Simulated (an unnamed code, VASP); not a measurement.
# LaBiS2O in two plane-wave programs, part 2 of 2

Wanted: the spread between two codes on one cell, functional and k mesh. The cell is taken from a series of VASP runs on this material, whose earlier steps may have relaxed, scaled or displaced it; both programs get it as it stands. Other levels of theory on this material are compared in a session of their own.

VASP 6.6.1 and the unnamed code.

So far. Step 2 (VASP: band structure, LDA): The run ends at a pressure of -3.93 GPa, with forces up to 0.020 eV/Å.

### Step 3. The unnamed code: band structure, LDA

Level of this step: the unnamed code beside VASP: Kohn-Sham DFT, plane waves, LDA (unnamed code).

The unnamed code runs on its default PAW (the set named soft_2) files.

The same cell, functional (in two slightly different forms), mesh and smearing now go to the unnamed code, which takes its cutoff from its data sets.

File input.yaml:

```yaml
crystal:
  lattice:
    - [4.0646, 0.0, 0.0]
    - [0.0, 4.0646, 0.0]
    - [0.0, 0.0, 13.8614]
  atoms:
    - { symbol: Bi, position: [0.5, 0.0, 0.1314327886] }
    - { symbol: Bi, position: [0.0, 0.5, 0.8685672114] }
    - { symbol: La, position: [0.0, 0.5, 0.4126418739] }
    - { symbol: La, position: [0.5, 0.0, 0.5873581261] }
    - { symbol: S, position: [0.5, 0.0, 0.3115565074] }
    - { symbol: S, position: [0.0, 0.5, 0.6884434926] }
    - { symbol: S, position: [0.0, 0.5, 0.109693556] }
    - { symbol: S, position: [0.5, 0.0, 0.890306444] }
    - { symbol: O, position: [0.5, 0.5, 0.5] }
    - { symbol: O, position: [0.0, 0.0, 0.5] }
hamiltonian:
  xc: lda
  pseudopotentials: { kind: paw }
kpoints:
  mp_grid: { grid: [6, 6, 2] }
  band_path:
    path:
      - [0.0, 0.0, 0.0]
      - [0.0, 0.14286, 0.0]
      - [0.0, 0.28571, 0.0]
      - [0.0, 0.5, 0.0]
      - [0.07143, 0.5, 0.0]
      - [0.28571, 0.5, 0.0]
      - [0.42857, 0.5, 0.0]
      - [0.42857, 0.42857, 0.0]
      - [0.28571, 0.28571, 0.0]
      - [0.07143, 0.07143, 0.0]
      - [0.0, 0.0, 0.0]
      - [0.0, 0.0, 0.14286]
      - [0.0, 0.0, 0.35714]
      - [0.0, 0.0, 0.5]
      - [0.0, 0.14286, 0.5]
      - [0.0, 0.28571, 0.5]
      - [0.0, 0.5, 0.5]
      - [0.07143, 0.5, 0.5]
      - [0.28571, 0.5, 0.5]
      - [0.42857, 0.5, 0.5]
      - [0.5, 0.5, 0.5]
      - [0.28571, 0.28571, 0.5]
      - [0.14286, 0.14286, 0.5]
      - [0.0, 0.5, 0.0]
      - [0.0, 0.5, 0.14286]
      - [0.0, 0.5, 0.35714]
      - [0.0, 0.5, 0.5]
      - [0.5, 0.5, 0.14286]
      - [0.5, 0.5, 0.28571]
      - [0.5, 0.5, 0.5]
    npoints: 1
scf:
  occupations: { method: gaussian, width: 0.03 }
  n_extra_bands: 11
output:
  forces: true
  stress: true
  eigenvalues: true
```

Launch:

```
$ dft run input.yaml --threads 4 --pin off --max-ram 9216MiB --backend cpu --events-out ev --progress --plain --runs-dir out
```

Numbers of over 12 decimals in the logs are rounded to 6 here.

The program printed:

```text
scf.n_extra_bands = 11 over 44 filled bands (N_el = 88.0): the run solves 55 bands
Engine: dft, aarch64-unknown-linux-gnu
Pseudopotentials: kind: paw
Pseudopotential: Bi, paw, valence charge 15, recommended cutoff 420 eV (normal), Bi.paw
Pseudopotential: La, paw, valence charge 11, recommended cutoff 420 eV (normal), La.paw
Pseudopotential: S, paw, valence charge 6, recommended cutoff 420 eV (normal), S.paw
Pseudopotential: O, paw, valence charge 6, recommended cutoff 420 eV (normal), O.paw
Functional definition: SPW92
  exchange = slater_x
  correlation = pw_c
Crystal: 10 atoms, lattice volume = 229.004 Å³
Basis set: ecut = 420 eV, 4479 PW (Γ)
Bands: 55, of which v1, the nominal top of the filled ones, is band 44 counted from 1 (43 counted from 0)
Symmetry: 16 space group operations
Space group: P4/nmm (ITA 129), of the structure as read, at distance tolerance 6.1e-5 Å
k-points: 20 of 72
Non-local potential: Bi, projectors of the file, l = 0: 2, l = 1: 2, l = 2: 2, l = 3: 2
Non-local potential: La, projectors of the file, l = 0: 3, l = 1: 2, l = 2: 2, l = 3: 3
Non-local potential: S, projectors of the file, l = 0: 2, l = 1: 2, l = 2: 2
Non-local potential: O, projectors of the file, l = 0: 2, l = 1: 2, l = 2: 1
PAW form: soft (Blöchl's): semilocal exchange-correlation on the pseudo side does not see the compensation charge
PAW frozen core: Bi, regenerated for the run's functional, and the local potential with it (the file was generated under x = pbe(κ = 0.804, μ = 0.219515), c = pbe(β = 0.066725))
PAW frozen core: La, regenerated for the run's functional, and the local potential with it (the file was generated under x = pbe(κ = 0.804, μ = 0.219515), c = pbe(β = 0.066725))
PAW frozen core: S, regenerated for the run's functional, and the local potential with it (the file was generated under x = pbe(κ = 0.804, μ = 0.219515), c = pbe(β = 0.066725))
PAW frozen core: O, regenerated for the run's functional, and the local potential with it (the file was generated under x = pbe(κ = 0.804, μ = 0.219515), c = pbe(β = 0.066725))
PAW one-centre angular grid: Bi, 590 points (default); XC on 64 Gauss nodes
PAW one-centre angular grid: La, 590 points (default); XC on 64 Gauss nodes
PAW one-centre angular grid: S, 110 points (default); XC on 64 Gauss nodes
PAW one-centre angular grid: O, 110 points (default); XC on 64 Gauss nodes
Initial density: superposition of atomic densities (neutral atoms: chi_scale 0, normalization atom), corrected by the library's trained network
Initial wavefunctions: pseudopotential atomic-orbital guess
Functional: x = slater, c = lda
SCF iter   1: F=—  HF=-40925.518924 eV  |F-HF|=—  |Δ(HF+E_count)|=         —  Δρ=9.45e-3  dr2=2.55e-1  ethr=1.77e-3  ⟨swp⟩=7.8  Hψ=5037  notcnv=0  defer=4
preconditioner: auto → Resta (q_TF=auto, 2.326 Å⁻¹)  ε∞=4.6  [insulator: Δε(μ)=0.683 eV  Ē_g=10.338 eV  σ=0.030 eV  W_gap=1.00  n_scr=50 (ndim 8)  ℏωp=19.6 eV  f_vac=0.002  D(μ)=0.00/eV (n_scr^D=0)  ε∞_Penn≈4.6]
SCF iter   2: F=—  HF=-40925.474816 eV  |F-HF|=—  |Δ(HF+E_count)|=   4.41e-2  Δρ=4.59e-3  dr2=4.69e-2  ethr=2.89e-4  ⟨swp⟩=3.0  Hψ=2074  notcnv=0  defer=130
SCF iter   3: F=—  HF=-40925.466746 eV  |F-HF|=—  |Δ(HF+E_count)|=   8.07e-3  Δρ=1.90e-3  dr2=7.09e-3  ethr=5.33e-5  ⟨swp⟩=3.0  Hψ=1856  notcnv=0  defer=130
SCF iter   4: F=—  HF=-40925.465221 eV  |F-HF|=—  |Δ(HF+E_count)|=   1.53e-3  Δρ=5.85e-4  dr2=8.88e-4  ethr=8.06e-6  ⟨swp⟩=2.5  Hψ=1721  notcnv=0  defer=130
SCF iter   5: F=—  HF=-40925.465094 eV  |F-HF|=—  |Δ(HF+E_count)|=   1.27e-4  Δρ=1.49e-4  dr2=9.66e-5  ethr=1.01e-6  ⟨swp⟩=2.0  Hψ=1313  notcnv=0  defer=130
SCF iter   6: F=—  HF=-40925.465347 eV  |F-HF|=—  |Δ(HF+E_count)|=   2.53e-4  Δρ=4.80e-5  dr2=5.54e-6  ethr=1.10e-7  ⟨swp⟩=2.0  Hψ=1384  notcnv=0  defer=130
SCF iter   7: F=—  HF=-40925.465348 eV  |F-HF|=—  |Δ(HF+E_count)|=   1.24e-6  Δρ=1.21e-5  dr2=4.67e-7  ethr=6.29e-9  ⟨swp⟩=2.0  Hψ=1743  notcnv=0  defer=130
SCF iter   8: F=-40925.465348 eV  HF=-40925.465348 eV  |F-HF|=1.56e-8  |Δ(HF+E_count)|=   6.55e-8  Δρ=3.19e-6  dr2=4.28e-8  ethr=1.14e-10  ⟨swp⟩=20.6  Hψ=6797  notcnv=0
the search or the solves at the SCF's close seem to have found levels that the self-consistency loop had missed (the run counts 1). By its estimate they hold under 1e-12 electrons; where the run keeps them, the occupations were computed again with them
SCF 1 converged in 8 iterations: F = -40925.465348 eV  dr2 = 4.28e-8
  greatest PAW one-centre occupation: 0.990 electrons in one spin orbital (limit 2), on the Bi atom at site 1 (counted from 0), in its partial waves of l = 2
NSCF: frozen V_eff on 30 k-points
SCF converged after 8 iterations
Free energy (F): -40925.465348 eV
Harris-Foulkes:  -40925.465348 eV  (|F-HF|=1.56e-8)
Internal energy: -40925.465348 eV  (E = F + TS)
E sigma→0 (E₀):  -40925.465348 eV
Fermi energy:    8.054081 eV
--- Per-component energies (eV) ---
  E_band       = -329.005215
  E_kinetic    = 1763.289885
  E_local      = -5603.706089  (includes V_loc(G=0)·N_el)
  E_nonlocal   = 1550.027624
  E_hartree    = 1947.428032
  E_xc         = -1109.384449
  E_vxc        = -1123.399601  (∫ρ·V_xc dr)
  E_paw        = -33764.029261  (= ΣΔE_a)
  E_vpaw       = -810.085448  (= ΣTr[D̂ρ^β])
  E_aug_tail   = 0.003909  (compensation charges beyond the density's cutoff)
  E_ewald      = -5710.537295
  E_core_change = 1.442296  (= ΣΔE_core)
  E_smearing   = -0.000000  (= −TS)
  E_closure    = 0.000000  (closes the sum)
  Σ components = -40925.465348   (vs F -40925.465348, Δ=0.00e0)
--- Forces (eV/Å), atoms counted from 1 ---
  atom   1  Bi     0.00000000     0.00000000     0.01865317
  atom   2  Bi     0.00000000     0.00000000    -0.01865317
  atom   3  La     0.00000000     0.00000000    -0.00366421
  atom   4  La     0.00000000     0.00000000     0.00366421
  atom   5  S      0.00000000     0.00000000     0.00518451
  atom   6  S      0.00000000     0.00000000    -0.00518451
  atom   7  S      0.00000000     0.00000000    -0.01813214
  atom   8  S      0.00000000     0.00000000     0.01813214
  atom   9  O      0.00000000     0.00000000    -0.00000000
  atom  10  O      0.00000000     0.00000000    -0.00000000
  max |Σ_I F_I| component: 5.55e-17 eV/Å
--- Stress (GPa, compression-positive) ---
       -4.573741       0.000000       0.000000
        0.000000      -4.573741       0.000000
        0.000000       0.000000      -2.294330
  P = ⅓ Tr σ = -3.8139 GPa (-38.139 kbar)
--- Band table (eV; the first three rows and the last of 20) ---
  k-point 0: bands = [... 40 lower, 7.2419, 7.2419, 7.6347, 7.6347, 11.0433, 11.4030, 11.4276, 11.5379, ... 7 higher]
  k-point 1: bands = [... 40 lower, 7.2628, 7.4014, 7.6211, 7.6211, 11.0568, 11.2032, 11.2531, 11.5064, ... 7 higher]
  k-point 2: bands = [... 40 lower, 7.1342, 7.1736, 7.4598, 7.5420, 10.7795, 11.2490, 11.2538, 11.2855, ... 7 higher]
  k-point 19: bands = [... 40 lower, 6.4509, 6.4509, 6.8230, 6.8230, 11.3069, 11.3069, 11.8967, 11.8967, ... 7 higher]
```

It took 8.2 s on 4 threads of Arm Neoverse V2, shared host; peak memory 0.74 GiB.

Reading the cycles: dr2 is the Hartree energy of the density residual (eV), the measure of convergence; HF is the Harris–Foulkes estimate of the energy, which meets the free energy F at convergence.

### Step 4. Differences

Known differences besides the potentials themselves: the two LDA forms differ slightly; the cutoff is 420 eV in the unnamed code and 460 eV in VASP; VASP's log shows a relativistic correction to its local exchange, the unnamed code's none. Total energies have different zeros and are not compared.

The two programs side by side:

```tsv
quantity	unnamed code	VASP	difference
pressure (GPa)	-3.81	-3.93	+0.11
pressure without the unnamed code's Pulay correction (GPa)	-3.97	-3.93	-0.04
gap over the path points (eV)	0.839	0.827	+0.011
```

Levels at points of the path, from each program's valence-band top (eV; 4 filled, then empty):

```tsv
k (reciprocal lattice)	unnamed code	VASP
0.000 0.000 0.000	-0.39 -0.39 0.00 0.00 3.41 3.77 3.79	-0.42 -0.42 -0.02 -0.02 3.38 3.76 3.78
0.000 0.143 0.000	-0.47 -0.45 -0.15 -0.07 3.34 3.65 3.70	-0.50 -0.47 -0.17 -0.09 3.33 3.63 3.68
0.000 0.286 0.000	-0.63 -0.47 -0.28 -0.26 2.05 2.50 2.54	-0.65 -0.49 -0.30 -0.27 2.05 2.49 2.53
0.000 0.500 0.000	-0.65 -0.65 0.00 0.00 0.84 0.84 1.45	-0.68 -0.68 0.00 0.00 0.83 0.83 1.44
0.071 0.500 0.000	-0.67 -0.67 -0.16 -0.16 1.15 1.15 1.94	-0.70 -0.70 -0.17 -0.17 1.14 1.14 1.93
0.286 0.500 0.000	-1.05 -1.05 -0.69 -0.69 3.32 3.32 3.76	-1.07 -1.07 -0.72 -0.72 3.31 3.31 3.75
0.429 0.500 0.000	-1.17 -1.17 -0.72 -0.72 3.68 3.68 4.23	-1.20 -1.20 -0.74 -0.74 3.67 3.67 4.20
0.429 0.429 0.000	-1.24 -1.06 -0.75 -0.69 3.61 3.65 4.22	-1.26 -1.08 -0.77 -0.71 3.60 3.64 4.19
0.286 0.286 0.000	-0.96 -0.66 -0.49 -0.29 2.09 2.39 3.52	-0.99 -0.68 -0.50 -0.31 2.08 2.38 3.51
0.071 0.071 0.000	-0.46 -0.41 -0.07 -0.07 3.53 3.56 3.73	-0.48 -0.43 -0.10 -0.09 3.52 3.53 3.72
```

At this near-relaxed geometry the largest component of a force difference is 16 meV/Å. Among the levels compared at these points, filled levels agree within 25 meV and empty ones within 39 meV. The unnamed code's pressure holds a Pulay correction of 0.15 GPa; VASP's holds none.

### Step 5. What came out

| Property | Result |
| --- | --- |
| difference in gap over the path points (band structure, LDA) | 0.011 eV |

What this shows: The difference in gap over the path points is 0.011 eV (band structure, LDA), within the 0.08 eV picked in this series as the mark of a large difference. 3 further runs of this series are not shown here. Such differences can come from data sets, numerical settings and the points named under the comparisons, not from the functional's error against experiment.

[Lines on the potential files, build, host, timing and source positions are cut from VASP's logs without a mark.]

[Logs are printed without paths, hosts, clocks, repeated set-up lines and the standing remarks that a program may print on its own settings, such as how far it seeks lower states.]

[Hosts, paths, dates, database ids (printed as entryN), source tags and the programs' standing remarks are cut or masked in the printed files.]
